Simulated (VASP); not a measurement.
# A VASP study of Ti2Te2P (r2SCAN): structure first, properties next, part 6 of 6

What structure and properties does r2SCAN give Ti2Te2P, and how near are they to the measured ones? The start is a computed cell from the Materials Project.

VASP 6.6.1; r2SCAN, no spin polarisation; plane waves and PAW (Ti_sv, Te, P).

Still holding for the runs below: This run has no spin polarisation, although Ti can carry a moment. Its electron count is odd, so without a moment it is a metal by construction. Spin-orbit coupling is off here; with elements this heavy it splits and shifts levels by tenths of an eV or more.

So far. Step 5 (Density of states (r2SCAN)): The finer mesh and the other smearing move the Fermi level by +0.02 eV from the 8×8×8 run, a small shift, which tests the Fermi level alone. Of the states within 0.3 eV of the Fermi level, the largest shares in the PAW spheres are Ti d 53 % and Te p 10 %. The rest lies in smaller channels or between the spheres. The relaxed cell has a = 3.651, c = 29.701 Å (conventional setting).

## 8. Bands along the symmetry lines (r2SCAN), changed input

The mesh alone shows little of the dispersion and can miss band extrema, so KPOINTS_OPT adds a path through the symmetry points after the self-consistent cycle. Some settings are moved from the usual, to see what they do.

INCAR reads:

```
SYSTEM = Ti2Te2P
PREC = Accurate
ENCUT = 400
EDIFF = 1E-06
NELM = 100
ISMEAR = 0
SIGMA = 0.1
LREAL = .FALSE.
ALGO = VeryFast
METAGGA = R2SCAN
LASPH = .TRUE.
NBANDS = 35
LORBIT = 11
LWAVE = .FALSE.
LCHARG = .FALSE.
KPAR = 4
```

POSCAR reads:

```
Ti2Te2P
1.0
    1.8255097304      3.1618756026      0.0000000000
   -1.8255097304      3.1618756026      0.0000000000
    0.0000000000     -2.1079170684      9.9003859843
Ti Te P
2 2 1
Direct
    0.6221403776      0.6221403776      0.8664211327
    0.3778596224      0.3778596224      0.1335788673
    0.2278490104      0.2278490104      0.6835470311
    0.7721509896      0.7721509896      0.3164529689
    0.0000000000      0.0000000000      0.0000000000
```

KPOINTS reads:

```
Automatic mesh
0
Gamma
8 8 8
0 0 0
```

KPOINTS_OPT reads:

```
Line mode
16
Line-mode
Reciprocal
  0.00000000   0.00000000   0.00000000 GAMMA
  0.00000000   0.50000000   0.00000000 L

  0.00000000   0.50000000   0.00000000 L
 -0.34844393   0.32577804   0.17422196 B1

 -0.32577804   0.32577804   0.50000000 B
  0.00000000   0.00000000   0.50000000 Z

  0.00000000   0.00000000   0.50000000 Z
  0.00000000   0.00000000   0.00000000 GAMMA

  0.00000000   0.00000000   0.00000000 GAMMA
 -0.33711098   0.33711098   0.00000000 X

 -0.33711098   0.32577804   0.33711098 Q
 -0.50000000   0.00000000   0.50000000 F

 -0.50000000   0.00000000   0.50000000 F
 -0.48866705   0.00000000   0.66288902 P1

 -0.48866705   0.00000000   0.66288902 P1
  0.00000000   0.00000000   0.50000000 Z

  0.00000000   0.50000000   0.00000000 L
  0.00000000   0.48866705   0.33711098 P
```

The projector-augmented-wave data sets are Ti_sv, Te and P (PBE family, release 64).

The run is started by

```sh
mpirun -np 4 vasp_std
```

Output:

```text
[... set-up lines as in an earlier step ...]
 entering main loop
       N       E                     dE             d eps       ncg     rms          rms(c)
RMM:   1    -0.101268292494E+03   -0.10127E+03   -0.16513E+04  2275   0.834E+02
RMM:   2    -0.113699790117E+03   -0.12431E+02   -0.35957E+03  2275   0.229E+02
RMM:   3    -0.756205602147E+02    0.38079E+02   -0.46059E+02  2275   0.105E+02
RMM:   4    -0.878588070004E+02   -0.12238E+02   -0.11867E+02  2275   0.643E+01
RMM:   5    -0.927412009201E+02   -0.48824E+01   -0.57254E+01  2275   0.411E+01
RMM:   6    -0.954606257476E+02   -0.27194E+01   -0.38073E+01  2275   0.326E+01
RMM:   7    -0.976732752990E+02   -0.22126E+01   -0.32055E+01  2275   0.275E+01
RMM:   8    -0.995344826971E+02   -0.18612E+01   -0.26542E+01  2275   0.240E+01
RMM:   9    -0.102140400336E+03   -0.26059E+01   -0.34876E+01  8195   0.221E+01
RMM:  10    -0.103176651438E+03   -0.10363E+01   -0.88242E+00  8719   0.811E+00
RMM:  11    -0.103472054378E+03   -0.29540E+00   -0.25162E+00  8793   0.471E+00
RMM:  12    -0.103627120572E+03   -0.15507E+00   -0.13186E+00  8820   0.351E+00    0.191E+01
RMM:  13    -0.915271646785E+02    0.12100E+02   -0.25324E+01  8732   0.333E+01    0.839E+00
RMM:  14    -0.907683560953E+02    0.75881E+00   -0.16546E+00  7729   0.808E+00    0.551E+00
RMM:  15    -0.908293222794E+02   -0.60966E-01   -0.10615E+00  7474   0.451E+00    0.268E+00
RMM:  16    -0.908453180785E+02   -0.15996E-01   -0.32065E-01  7119   0.377E+00    0.890E-01
RMM:  17    -0.908475970510E+02   -0.22790E-02   -0.22943E-01  8015   0.213E+00    0.432E-01
RMM:  18    -0.908602612378E+02   -0.12664E-01   -0.12574E-01  8646   0.141E+00    0.523E-01
RMM:  19    -0.908686810391E+02   -0.84198E-02   -0.76505E-02  8381   0.104E+00    0.780E-01
RMM:  20    -0.908736259011E+02   -0.49449E-02   -0.57365E-02  7990   0.104E+00    0.147E+00
RMM:  21    -0.908770272620E+02   -0.34014E-02   -0.92358E-02  7761   0.205E+00    0.754E-01
RMM:  22    -0.908790006724E+02   -0.19734E-02   -0.20832E-02  8168   0.573E-01    0.669E-01
RMM:  23    -0.908800479244E+02   -0.10473E-02   -0.10393E-02  8595   0.381E-01    0.716E-01
RMM:  24    -0.908813419852E+02   -0.12941E-02   -0.56489E-03  8240   0.302E-01    0.548E-01
RMM:  25    -0.908813882165E+02   -0.46231E-04   -0.55323E-03  7418   0.466E-01    0.155E-01
RMM:  26    -0.908816525505E+02   -0.26433E-03   -0.28225E-03  8400   0.210E-01    0.133E-01
RMM:  27    -0.908818053689E+02   -0.15282E-03   -0.15588E-03  8630   0.139E-01    0.114E-01
RMM:  28    -0.908819266483E+02   -0.12128E-03   -0.11707E-03  8315   0.102E-01    0.119E-01
WARNING in EDDRMM: call to ZHEGV failed, returncode =   8  4     20
RMM:  29    -0.908819921060E+02   -0.65458E-04   -0.76811E-04  8230   0.918E-02    0.943E-02
RMM:  30    -0.908820426923E+02   -0.50586E-04   -0.65674E-04  8029   0.941E-02    0.816E-02
RMM:  31    -0.908820766170E+02   -0.33925E-04   -0.43278E-04  8100   0.716E-02    0.103E-01
RMM:  32    -0.908821102558E+02   -0.33639E-04   -0.37472E-04  7816   0.647E-02    0.525E-02
RMM:  33    -0.908821290786E+02   -0.18823E-04   -0.25364E-04  7896   0.609E-02    0.300E-02
RMM:  34    -0.908821475292E+02   -0.18451E-04   -0.19509E-04  8041   0.392E-02    0.289E-02
RMM:  35    -0.908821624784E+02   -0.14949E-04   -0.12828E-04  7757   0.363E-02    0.760E-03
RMM:  36    -0.908821747614E+02   -0.12283E-04   -0.11216E-04  7609   0.292E-02    0.729E-03
RMM:  37    -0.908821813746E+02   -0.66133E-05   -0.73894E-05  6607   0.195E-02    0.469E-03
RMM:  38    -0.908821864646E+02   -0.50900E-05   -0.62558E-05  6521   0.172E-02    0.152E-03
RMM:  39    -0.908821903973E+02   -0.39327E-05   -0.44408E-05  6098   0.145E-02    0.199E-03
RMM:  40    -0.908821939068E+02   -0.35095E-05   -0.37898E-05  5715   0.125E-02    0.175E-03
RMM:  41    -0.908821965162E+02   -0.26094E-05   -0.27366E-05  5772   0.110E-02    0.138E-03
WARNING in EDDRMM: call to ZHEGV failed, returncode =   8  4     24
RMM:  42    -0.908821987356E+02   -0.22194E-05   -0.23450E-05  5679   0.991E-03    0.168E-03
RMM:  43    -0.908822001973E+02   -0.14617E-05   -0.17147E-05  5251   0.905E-03    0.147E-03
RMM:  44    -0.908822014808E+02   -0.12836E-05   -0.14956E-05  5207   0.833E-03    0.167E-03
RMM:  45    -0.908822023560E+02   -0.87513E-06   -0.10957E-05  5006   0.780E-03    0.134E-03
RMM:  46    -0.908822031539E+02   -0.79787E-06   -0.99474E-06  5253   0.756E-03
   1 F= -.90882203E+02 E0= -.90875938E+02  d E =-.125299E-01
 Start KPOINTS_OPT (optional k-point list driver)
k-point batch [1-65\144]
       N       E                     dE             ncg
DAV:   1    -0.425786854374E+04   -0.45186E+05     4582
DAV:   2    -0.287652757995E+05   -0.24507E+05     4790
DAV:   3    -0.314965891593E+05   -0.27313E+04     6547
DAV:   4    -0.318354785868E+05   -0.33889E+03     7065
DAV:   5    -0.318539137067E+05   -0.18435E+02     6113
DAV:   6    -0.318541414083E+05   -0.22770E+00     6268
DAV:   7    -0.318541480062E+05   -0.65979E-02     6280
DAV:   8    -0.318541480818E+05   -0.75523E-04     6137
DAV:   9    -0.318541480831E+05   -0.12987E-05     4103
DAV:  10    -0.318541480833E+05   -0.24358E-06     3857
[...]
k-point batch [131-144\144]
       N       E                     dE             ncg
DAV:   1     0.510211112072E+05   -0.17617E+05      996
DAV:   2     0.458316177905E+05   -0.51895E+04     1052
DAV:   3     0.452437694937E+05   -0.58785E+03     1384
DAV:   4     0.451798270398E+05   -0.63942E+02     1520
DAV:   5     0.451762432619E+05   -0.35838E+01     1278
DAV:   6     0.451762014704E+05   -0.41791E-01     1304
DAV:   7     0.451762004436E+05   -0.10268E-02     1334
DAV:   8     0.451762004302E+05   -0.13415E-04     1336
DAV:   9     0.451762004300E+05   -0.23285E-06      825
```

The job ended after 6.7 min (4 MPI ranks of Intel Xeon 6975P-C (Granite Rapids), shared host; peak memory 1.6 GiB; 26 min of CPU time).

Parts of OUTCAR (step 8):

```text
   NELECT =      41.0000    total number of electrons

 E-fermi :   7.0432

 k-point     1 :       0.0000    0.0000    0.0000
  band No.  band energies     occupation
    ...
     16       6.1891      2.00000
     17       6.1892      2.00000
     18       6.6970      2.00000
     19       6.9519      1.80315
     20       6.9520      1.80299
     21       7.2712      0.00126
     22       8.1362      0.00000
     23       8.1362      0.00000
     24       8.4515      0.00000
     25       8.4516      0.00000
    ...

  Total       -0.0447932     -0.0447932      0.0623803      0.0000000      0.0000000      0.0000000
  in kB       -0.6279313     -0.6279313      0.8744746      0.0000000      0.0000000      0.0000000
  external PRESSURE =      -0.1271293 kB  Pullay stress =       0.0000000 kB

 POSITION                                       TOTAL-FORCE (eV/Angst)
 -----------------------------------------------------------------------------------
      0.00000      2.10792      8.57790         0.000000      0.000000     -0.017227
      0.00000      2.10792      1.32248         0.000000      0.000000      0.017227
      0.00000      0.00000      6.76738         0.000000     -0.000000     -0.009372
      0.00000      4.21583      3.13301         0.000000      0.000000      0.009372
      0.00000      0.00000      0.00000         0.000000      0.000000      0.000000
 -----------------------------------------------------------------------------------
    total drift:                               -0.000000      0.000000      0.000000

  FREE ENERGIE OF THE ION-ELECTRON SYSTEM (eV)
  ---------------------------------------------------
  free  energy   TOTEN  =       -90.8822031539 eV

  energy  without entropy=      -90.8696732513  energy(sigma->0) =      -90.87593820

[... 8 parts as in an earlier step ...]

[... 9 further parts left out ...]
```

ALGO acts on the way to self-consistency or on speed; a fully converged result doesn't depend on them, though slow mixing can meet EDIFF with the stress still off.

This step gave:

| Item | Value |
| --- | --- |
| SCF cycles | 46 |
| bands | 35 |
| irreducible k-points | 65 |
| free energy (TOTEN) | -90.8822 eV |
| energy at zero smearing | -90.8759 eV |
| Fermi energy | 7.043 eV |
| pressure | -0.01271 GPa |

Electronic bands along the path, in eV, zero at the Fermi level; # counts the bands kept:

| point | #6 | #7 | #8 | #9 | #10 | #11 | #12 | #13 |
| --- | --- | --- | --- | --- | --- | --- | --- | --- |
| Γ | -0.85 | -0.35 | -0.09 | -0.09 | 0.23 | 1.09 | 1.09 | 1.41 |
| 0.47 of the way | -2.11 | -1.16 | -1.01 | -0.60 | -0.31 | 0.84 | 1.07 | 1.49 |
| L | -2.85 | -1.52 | -1.35 | -1.08 | -0.81 | 1.40 | 1.41 | 1.43 |
| 0.47 of the way | -2.72 | -2.20 | -2.14 | -1.75 | -0.10 | 1.39 | 1.50 | 1.58 |
| B1 | -3.27 | -2.83 | -2.20 | -2.17 | 0.97 | 0.97 | 1.07 | 1.70 |
| jump to B | -3.27 | -2.83 | -2.20 | -2.17 | 0.97 | 0.97 | 1.07 | 1.70 |
| 0.47 of the way | -1.93 | -1.74 | -1.56 | -1.31 | 0.18 | 0.37 | 1.41 | 1.73 |
| Z | -0.84 | -0.84 | -0.09 | -0.09 | 0.56 | 1.07 | 1.07 | 1.35 |
| 0.47 of the way | -0.84 | -0.84 | -0.09 | -0.09 | 0.47 | 1.08 | 1.08 | 1.37 |
| Γ | -0.85 | -0.35 | -0.09 | -0.09 | 0.23 | 1.09 | 1.09 | 1.41 |
| 0.53 of the way | -2.43 | -1.71 | -1.66 | -1.44 | 0.43 | 0.54 | 1.39 | 1.48 |
| X | -3.27 | -2.82 | -2.21 | -2.16 | 0.94 | 1.04 | 1.04 | 1.70 |
| jump to Q | -3.27 | -2.82 | -2.21 | -2.16 | 0.94 | 1.04 | 1.04 | 1.70 |
| 0.53 of the way | -2.50 | -2.44 | -2.18 | -1.83 | 0.11 | 1.33 | 1.43 | 1.52 |
| F | -2.52 | -2.32 | -1.23 | -0.96 | -0.77 | 1.41 | 1.43 | 1.44 |
| 0.47 of the way | -2.59 | -2.22 | -1.24 | -0.94 | -0.79 | 1.41 | 1.43 | 1.44 |
| P1 | -2.69 | -2.01 | -1.28 | -0.90 | -0.83 | 1.41 | 1.41 | 1.44 |
| 0.47 of the way | -2.04 | -1.29 | -1.12 | -0.58 | -0.56 | 0.88 | 1.18 | 1.53 |
| Z | -0.84 | -0.84 | -0.09 | -0.09 | 0.56 | 1.07 | 1.07 | 1.35 |
| jump to L | -2.85 | -1.52 | -1.35 | -1.08 | -0.81 | 1.40 | 1.41 | 1.43 |
| 0.47 of the way | -2.80 | -1.68 | -1.33 | -0.98 | -0.83 | 1.40 | 1.41 | 1.43 |
| P | -2.69 | -2.01 | -1.28 | -0.90 | -0.83 | 1.41 | 1.41 | 1.44 |

Of the projections kept (Ti, Te, P), the largest for each band there; the rest of the weight can lie on other orbitals:

| point | #6 | #7 | #8 | #9 | #10 | #11 | #12 | #13 |
| --- | --- | --- | --- | --- | --- | --- | --- | --- |
| Γ | Ti 0.73 | Te 0.63 | Ti 0.99 | Ti 0.99 | Ti 0.97 | Ti 0.69 | Ti 0.69 | Ti 0.49 |
| L | Te 0.65 | Te 0.71 | Te 0.56 | Ti 0.87 | Te 0.73 | Ti 0.94 | Ti 0.95 | Ti 0.99 |
| B1 | Te 0.76 | Ti 0.42 | Te 0.58 | Te 0.60 | Ti 0.91 | Ti 0.91 | Ti 0.93 | Ti 0.96 |
| B | Te 0.76 | Ti 0.42 | Te 0.58 | Te 0.60 | Ti 0.91 | Ti 0.91 | Ti 0.93 | Ti 0.96 |
| Z | Ti 0.73 | Ti 0.73 | Ti 0.99 | Ti 0.99 | Ti 0.88 | Ti 0.57 | Ti 0.57 | Ti 0.61 |
| Γ | Ti 0.73 | Te 0.63 | Ti 0.99 | Ti 0.99 | Ti 0.97 | Ti 0.69 | Ti 0.69 | Ti 0.49 |

Against the sound run “Band structure (r2SCAN)”, the energy at zero smearing moves by +0.1 meV an atom, the pressure by -0.03 GPa and the Fermi level by +0.01 eV.

## 9. Results

| Item | Value |
| --- | --- |
| relaxed volume | 22.86 Å³/atom |
| relaxed conventional cell a, b, c | 3.651, 3.651, 29.701 Å; angles 90.0, 90.0, 120.0° |
| space group after relaxing, within 0.02 Å | R-3m (No. 166) |
| band gap | none, a metal |
| DOS at the Fermi level | 2.19 states/eV/cell |
| highest zone-centre mode | 376 cm⁻¹ |

With r2SCAN, Ti2Te2P relaxes to 22.86 Å³/atom in space group R-3m (held by the symmetry of the run) and comes out as a metal. Band structure (r2SCAN): Of the bands kept, 1 crosses the Fermi level on this path. Zone-centre phonons (r2SCAN): The highest mode in this list at Γ, 376.3 cm⁻¹, is mostly motion of P (71 % of the kinetic energy). Bands along the symmetry lines (r2SCAN), changed input: Of the bands kept, 1 crosses the Fermi level on this path. Spin-orbit coupling is left out, and with elements this heavy it would split and shift bands near the Fermi level. Magnetism was not tested. With an odd electron count and no spin the cell is a metal by construction. Modes at Γ alone can't show that the crystal is stable at other wave vectors. The bonds form layers, and without a dispersion term the spacing between them, and what depends on it, is unreliable. No search among competing phases was made, and a listed structure need not be the one stable at ambient conditions. All values are for a static lattice at zero temperature.

Comparison with the measured values:

```
              quantity  measured           r2SCAN
lattice constant a (Å)   3.63949   3.651 (+0.3 %)
lattice constant c (Å)   28.4885  29.701 (+4.3 %)
```

Measured values from pmc:5171714 (2016).

**Verdict.** The lattice constant a is off by +0.3 %: good agreement. The lattice constant c is off by +4.3 %: a clear miss. The grades are ours: good and fair within 0.7 and 1.5 % for the lattice constant a and 0.8 and 2 % for the lattice constant c. Zero-point motion and thermal expansion are not in the computed lattice constants. As a rule both would widen the computed cell, so the excess over experiment is if anything larger than shown.

[Lines on the potential files, build, host, timing and source positions are cut from VASP's logs without a mark.]

[Logs are printed without paths, hosts, clocks, repeated set-up lines and the standing remarks that a program may print on its own settings, such as how far it seeks lower states.]

[Hosts, paths, dates, database ids (printed as entryN), source tags and the programs' standing remarks are cut or masked in the printed files.]

[A measured line is paired with the nearest computed mode of its activity, which favours agreement.]

[In band tables of VASP the shares of atoms and orbitals are scaled to a sum of 1 inside the atoms' spheres.]
